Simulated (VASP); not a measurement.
# K3NiO2 (P4_2/mnm) in VASP: electric field gradients with HSE06

Aim: the electric field gradients of K3NiO2 with HSE06.

All numbers are computed with VASP 6.6.1; they aren't measurements. Logs are shortened: lines on timing, memory, paths and dates and some standing lists are left out, and cuts for length are marked.

## Step 1: The cell of the first run

It takes space group P4_2/mnm (No. 136, tetragonal). Conventional cell: a = 6.113 Å, b = 6.113 Å, c = 7.041 Å, α = 90.00°, β = 90.00°, γ = 90.00°. Within 2.4 Å of Ni (site symmetry mmm) lie 2 O at 1.79 Å. K (site symmetry mmm) has 2 O at 2.53 Å within 3.3 Å. K (site symmetry -4) has 4 O at 2.81 Å and 6 K at 3.52 to 3.53 Å and 4 Ni at 3.53 Å within 3.7 Å. O (site symmetry m2m) has 1 Ni at 1.79 Å within 2.4 Å.

## Step 2: Electric field gradients, HSE06, collinear spin, ferromagnetic start

Input file POSCAR:

```
K3NiO2
1.0
    6.1134480000      0.0000000000      0.0000000000
    0.0000000000      6.1134480000      0.0000000000
    0.0000000000      0.0000000000      7.0411110000
Ni K O
2 6 4
Direct
    0.0000000000      0.0000000000      0.0000000000
    0.5000000000      0.5000000000      0.5000000000
    0.5000000000      0.5000000000      0.0000000000
    0.0000000000      0.0000000000      0.5000000000
    0.5000000000      0.0000000000      0.2500000000
    0.0000000000      0.5000000000      0.7500000000
    0.5000000000      0.0000000000      0.7500000000
    0.0000000000      0.5000000000      0.2500000000
    0.2070478176      0.7929521824      0.0000000000
    0.7929521824      0.2070478176      0.0000000000
    0.2929521824      0.2929521824      0.5000000000
    0.7070478176      0.7070478176      0.5000000000
```

Input file INCAR.step1:

```
ALGO = Normal
EDIFF = 1E-5
ENCUT = 520
GGA = PE
ISIF = 2
ISMEAR = -1
ISPIN = 2
LASPH = T
LCHARG = F
LMAXMIX = 4
LORBIT = 11
LREAL = F
LUSENCCL = F
LWAVE = T
MAGMOM = 0.9 0.9 0 0 0 0 0 0 0 0 0 0
NBANDS = 65
NELM = 150
PREC = Accurate
SIGMA = 0.02
```

Input file INCAR.step2:

```
ALGO = Normal
EDIFF = 1E-8
ENCUT = 520
GGA = PE
HFSCREEN = 0.2079
ISIF = 2
ISMEAR = -1
ISPIN = 2
ISTART = 1
LASPH = T
LCHARG = F
LEFG = T
LHFCALC = T
LMAXMIX = 4
LORBIT = 11
LREAL = F
LUSENCCL = F
LWAVE = F
MAGMOM = 0.9 0.9 0 0 0 0 0 0 0 0 0 0
NBANDS = 65
NELM = 150
PREC = Accurate
PRECFOCK = Fast
SIGMA = 0.02
```

Input file KPOINTS:

```
k-points
0
Gamma
  3 3 2
```

Potentials or basis: VASP PAW PBE potentials, release 64 (Ni, K_sv, O).

On the command line:

```console
$ cat potpaw_PBE.64/Ni/POTCAR potpaw_PBE.64/K_sv/POTCAR potpaw_PBE.64/O/POTCAR > POTCAR
$ cp INCAR.step1 INCAR
$ mpirun -np 1 vasp_std > vasp.out
$ cp INCAR.step2 INCAR
$ mpirun -np 1 vasp_std > vasp.out
```

OUTCAR:

```text
EDIFF = 1E-8
   ENCUT = 520
   GGA = PE
   HFSCREEN = 0.2079
   ISIF = 2
   ISMEAR = -1
   ISPIN = 2
   ISTART = 1
   LASPH = T
   LHFCALC = T
   LORBIT = 11
   LREAL = F
   NELM = 150
   PREC = Accurate
   PRECFOCK = Fast

 ion  position               nearest neighbor table
   1  0.000  0.000  0.000-   9 1.79  10 1.79
   2  0.500  0.500  0.500-  11 1.79  12 1.79
   3  0.500  0.500  0.000-   9 2.53  10 2.53   7 3.53   8 3.53   5 3.53   6 3.53   5 3.53   7 3.53
                             6 3.53   8 3.53
   4  0.000  0.000  0.500-  11 2.53  12 2.53   7 3.53   8 3.53   5 3.53   6 3.53   6 3.53   8 3.53
                             5 3.53   7 3.53
   5  0.500  0.000  0.250-   9 2.81  10 2.81  11 2.81  12 2.81   7 3.52   7 3.52   3 3.53   4 3.53
                             3 3.53   4 3.53
   6  0.000  0.500  0.750-   9 2.81  10 2.81  11 2.81  12 2.81   8 3.52   8 3.52   3 3.53   4 3.53
                             4 3.53   3 3.53
   7  0.500  0.000  0.750-   9 2.81  10 2.81  11 2.81  12 2.81   5 3.52   5 3.52   3 3.53   4 3.53
                             3 3.53   4 3.53
   8  0.000  0.500  0.250-   9 2.81  10 2.81  11 2.81  12 2.81   6 3.52   6 3.52   3 3.53   4 3.53
                             4 3.53   3 3.53
   9  0.207  0.793  0.000-   1 1.79   3 2.53   5 2.81   6 2.81   7 2.81   8 2.81
  10  0.793  0.207  0.000-   1 1.79   3 2.53   5 2.81   6 2.81   7 2.81   8 2.81
  11  0.293  0.293  0.500-   2 1.79   4 2.53   5 2.81   6 2.81   7 2.81   8 2.81
  12  0.707  0.707  0.500-   2 1.79   4 2.53   5 2.81   6 2.81   7 2.81   8 2.81

  LATTYP: Found a simple tetragonal cell.
 ALAT       =     6.1134480000
 C/A-ratio  =     1.1517413741

  Lattice vectors:

 A1 = (   6.1134480000,   0.0000000000,   0.0000000000)
 A2 = (   0.0000000000,   6.1134480000,   0.0000000000)
 A3 = (   0.0000000000,   0.0000000000,   7.0411110000)

Analysis of symmetry for initial positions (statically):
=====================================================================
 Subroutine PRICEL returns:
 Original cell was already a primitive cell.

 Routine SETGRP: Setting up the symmetry group for a
 simple tetragonal supercell.

 Subroutine GETGRP returns: Found 16 space group operations
 (whereof  8 operations were pure point group operations)
 out of a pool of 16 trial point group operations.

The static configuration has the point symmetry D_2h.
 The point group associated with its full space group is D_4h.

Analysis of symmetry for dynamics (positions and initial velocities):
=====================================================================
 Subroutine PRICEL returns:
 Original cell was already a primitive cell.

 Routine SETGRP: Setting up the symmetry group for a
 simple tetragonal supercell.

 Subroutine GETGRP returns: Found 16 space group operations
 (whereof  8 operations were pure point group operations)
 out of a pool of 16 trial point group operations.

The dynamic configuration has the point symmetry D_2h.
 The point group associated with its full space group is D_4h.

Analysis of structural, dynamic, and magnetic symmetry:
=====================================================================
 Subroutine PRICEL returns:
 Original cell was already a primitive cell.

 Routine SETGRP: Setting up the symmetry group for a
 simple tetragonal supercell.

 Subroutine GETGRP returns: Found 16 space group operations
 (whereof  8 operations were pure point group operations)
 out of a pool of 16 trial point group operations.

The overall configuration has the point symmetry D_2h.
 The point group associated with its full space group is D_4h.

 Subroutine INISYM returns: Found 16 space group operations
 (whereof  8 operations are pure point group operations),
 and found     1 'primitive' translations

----------------------------------------------------------------------------------------

[... 552 lines left out ...]
      6     -31.7449      1.00000
[... 373 lines left out ...]
     60       7.3204      0.00000
     61       7.4131      0.00000
 [bands above 61 left out]

------------------------ aborting loop because EDIFF is reached ----------------------------------------

  FORCE on cell =-STRESS in cart. coord.  units (eV):
  Direction    XX          YY          ZZ          XY          YZ          ZX
  --------------------------------------------------------------------------------------
  -------------------------------------------------------------------------------------
  Total       -2.1314710     -2.1314710     -0.5495586      0.0000000      0.0000000      0.0000000
  in kB      -12.9770617    -12.9770617     -3.3458848      0.0000000      0.0000000      0.0000000
  external PRESSURE =      -9.7666694 kB  Pullay stress =       0.0000000 kB

 VOLUME and BASIS-vectors are now :
 -----------------------------------------------------------------------------
  energy-cutoff  :      520.00
  volume of cell :      263.16
      direct lattice vectors                 reciprocal lattice vectors
     6.113448000  0.000000000  0.000000000     0.163573813  0.000000000  0.000000000
     0.000000000  6.113448000  0.000000000     0.000000000  0.163573813  0.000000000
     0.000000000  0.000000000  7.041111000     0.000000000  0.000000000  0.142023042

 POSITION                                       TOTAL-FORCE (eV/Angst)
 -----------------------------------------------------------------------------------
      0.00000      0.00000      0.00000         0.000000      0.000000      0.000000
      3.05672      3.05672      3.52056         0.000000      0.000000      0.000000
      3.05672      3.05672      0.00000         0.000000      0.000000      0.000000
      0.00000      0.00000      3.52056         0.000000      0.000000      0.000000
      3.05672      0.00000      1.76028         0.000000     -0.000000     -0.000000
      0.00000      3.05672      5.28083         0.000000      0.000000      0.000000
      3.05672      0.00000      5.28083        -0.000000      0.000000     -0.000000
      0.00000      3.05672      1.76028        -0.000000     -0.000000     -0.000000
      1.26578      4.84767      0.00000        -0.296457      0.296457      0.000000
      4.84767      1.26578      0.00000         0.296457     -0.296457      0.000000
      1.79095      1.79095      3.52056         0.296457      0.296457      0.000000
      4.32250      4.32250      3.52056        -0.296457     -0.296457      0.000000
 -----------------------------------------------------------------------------------
    total drift:                                0.000002      0.000007     -0.000027

  FREE ENERGIE OF THE ION-ELECTRON SYSTEM (eV)
  ---------------------------------------------------
  free  energy   TOTEN  =       -61.2243062828 eV

  energy  without entropy=      -61.2243062828  energy(sigma->0) =      -61.22430628

 Electric field gradients (V/A^2)
---------------------------------------------------------------------
 ion       V_xx      V_yy      V_zz      V_xy      V_xz      V_yz
---------------------------------------------------------------------
   1     -81.077   -81.077   162.154  -144.825    -0.000     0.000
   2     -81.077   -81.077   162.154   144.825    -0.000    -0.000
   3     -13.132   -13.132    26.264    67.299    -0.000     0.000
   4     -13.132   -13.132    26.264   -67.299    -0.000     0.000
   5       1.833     1.833    -3.667    -0.000     0.000    -0.000
   6       1.833     1.833    -3.667     0.000     0.000     0.000
   7       1.833     1.833    -3.667    -0.000     0.000    -0.000
   8       1.833     1.833    -3.667     0.000     0.000     0.000
   9      -7.789    -7.789    15.578   -28.327    -0.000     0.000
  10      -7.789    -7.789    15.578   -28.327    -0.000     0.000
  11      -7.789    -7.789    15.578    28.327    -0.000     0.000
  12      -7.789    -7.789    15.578    28.327    -0.000     0.000
---------------------------------------------------------------------

 Electric field gradients after diagonalization (V/A^2)
 (convention: |V_zz| > |V_xx| > |V_yy|)
----------------------------------------------------------------------
 ion       V_xx      V_yy      V_zz     asymmetry (V_yy - V_xx)/ V_zz
----------------------------------------------------------------------
   1     162.154    63.748  -225.902       0.436
   2     162.154    63.748  -225.902       0.436
   3      54.167    26.264   -80.431       0.347
   4      54.167    26.264   -80.431       0.347
   5       1.833     1.833    -3.667       0.000
   6       1.833     1.833    -3.667       0.000
   7       1.833     1.833    -3.667       0.000
   8       1.833     1.833    -3.667       0.000
   9      20.537    15.578   -36.116       0.137
  10      20.537    15.578   -36.116       0.137
  11      20.537    15.578   -36.116       0.137
  12      20.537    15.578   -36.116       0.137
----------------------------------------------------------------------

           NMR quadrupolar parameters

 Cq : quadrupolar parameter    Cq=e*Q*V_zz/h
 eta: asymmetry parameters     (V_yy - V_xx)/ V_zz
 Q  : nuclear electric quadrupole moment in mb (millibarn)
----------------------------------------------------------------------
 ion       Cq(MHz)       eta       Q (mb)
----------------------------------------------------------------------
   1      -0.546       0.436       1.000
   2      -0.546       0.436       1.000
   3      -0.194       0.347       1.000
   4      -0.194       0.347       1.000
   5      -0.009       0.000       1.000
   6      -0.009       0.000       1.000
   7      -0.009       0.000       1.000
   8      -0.009       0.000       1.000
   9      -0.087       0.137       1.000
  10      -0.087       0.137       1.000
  11      -0.087       0.137       1.000
  12      -0.087       0.137       1.000
----------------------------------------------------------------------

 total charge

# of ion       s       p       d       tot
------------------------------------------
    1        0.548   0.465   8.308   9.322
    2        0.548   0.465   8.308   9.322
    3        1.963   5.629   0.037   7.629
    4        1.963   5.629   0.037   7.629
    5        1.965   5.627   0.033   7.624
    6        1.965   5.627   0.033   7.624
    7        1.965   5.627   0.033   7.624
    8        1.965   5.627   0.033   7.624
    9        1.559   3.415   0.000   4.975
   10        1.559   3.415   0.000   4.975
   11        1.559   3.415   0.000   4.975
   12        1.559   3.415   0.000   4.975
--------------------------------------------------
tot         19.118  48.357  16.822  84.296

 magnetization (x)

# of ion       s       p       d       tot
------------------------------------------
    1       -0.003  -0.003   0.966   0.961
    2       -0.003  -0.003   0.966   0.961
    3       -0.001  -0.001  -0.001  -0.003
    4       -0.001  -0.001  -0.001  -0.003
    5       -0.001  -0.001  -0.001  -0.003
    6       -0.001  -0.001  -0.001  -0.003
    7       -0.001  -0.001  -0.001  -0.003
    8       -0.001  -0.001  -0.001  -0.003
    9        0.000   0.060   0.000   0.060
   10        0.000   0.060   0.000   0.060
   11        0.000   0.060   0.000   0.060
   12        0.000   0.060   0.000   0.060
--------------------------------------------------
tot         -0.008   0.227   1.927   2.146
```

It took 1.6 h on 1 × NVIDIA H100 80GB with 1 thread of AMD EPYC 7R13 (Zen 3), shared host; peak memory 1.5 GiB.

What came out:

```yaml
Free_energy: -61.2243 eV
Pressure: -1.0 GPa
Largest_force: 0.419 eV/Å
Band_gap_on_the_k_mesh: 2.54 eV (least direct gap 2.55 eV)
Net_moment: 2.00 μB per cell
Site_moments: Ni +0.96; K -0.00; O +0.06 μB
Largest_electric_field_gradient_by_atom: Ni -225.9; K -80.4, -3.7 (each value once); O -36.1 V/Å²
Valence_electrons_inside_the_program's_atomic_spheres: Ni 9.32; K 7.63, 7.62 (each value once); O 4.97
```

Forces in eV/Å, atoms in the order of the input:
```
Ni   0.000  0.000  0.000
Ni   0.000  0.000  0.000
K    0.000  0.000  0.000
K    0.000  0.000  0.000
K    0.000  0.000  0.000
K    0.000  0.000  0.000
K    0.000  0.000  0.000
K    0.000  0.000  0.000
O   -0.296  0.296  0.000
O    0.296 -0.296  0.000
O    0.296  0.296  0.000
O   -0.296 -0.296  0.000
```

Electric field gradients, principal values (V/Å²):
| atom | least | middle | greatest (by size) |
| --- | --- | --- | --- |
| 1 Ni | 63.748 | 162.154 | -225.902 |
| 2 Ni | 63.748 | 162.154 | -225.902 |
| 3 K | 26.264 | 54.167 | -80.431 |
| 4 K | 26.264 | 54.167 | -80.431 |
| 5 K | 1.833 | 1.833 | -3.667 |
| 6 K | 1.833 | 1.833 | -3.667 |
| 7 K | 1.833 | 1.833 | -3.667 |
| 8 K | 1.833 | 1.833 | -3.667 |
| 9 O | 15.578 | 20.537 | -36.116 |
| 10 O | 15.578 | 20.537 | -36.116 |
| 11 O | 15.578 | 20.537 | -36.116 |
| 12 O | 15.578 | 20.537 | -36.116 |

Caveat: the k points lie up to 0.45 Å⁻¹ apart; without QUAD_EFG the Cq values of the log hold for a quadrupole moment of 1 mb, not for the nuclei; the PAW data sets were made with another functional, which shifts forces and pressure a little.
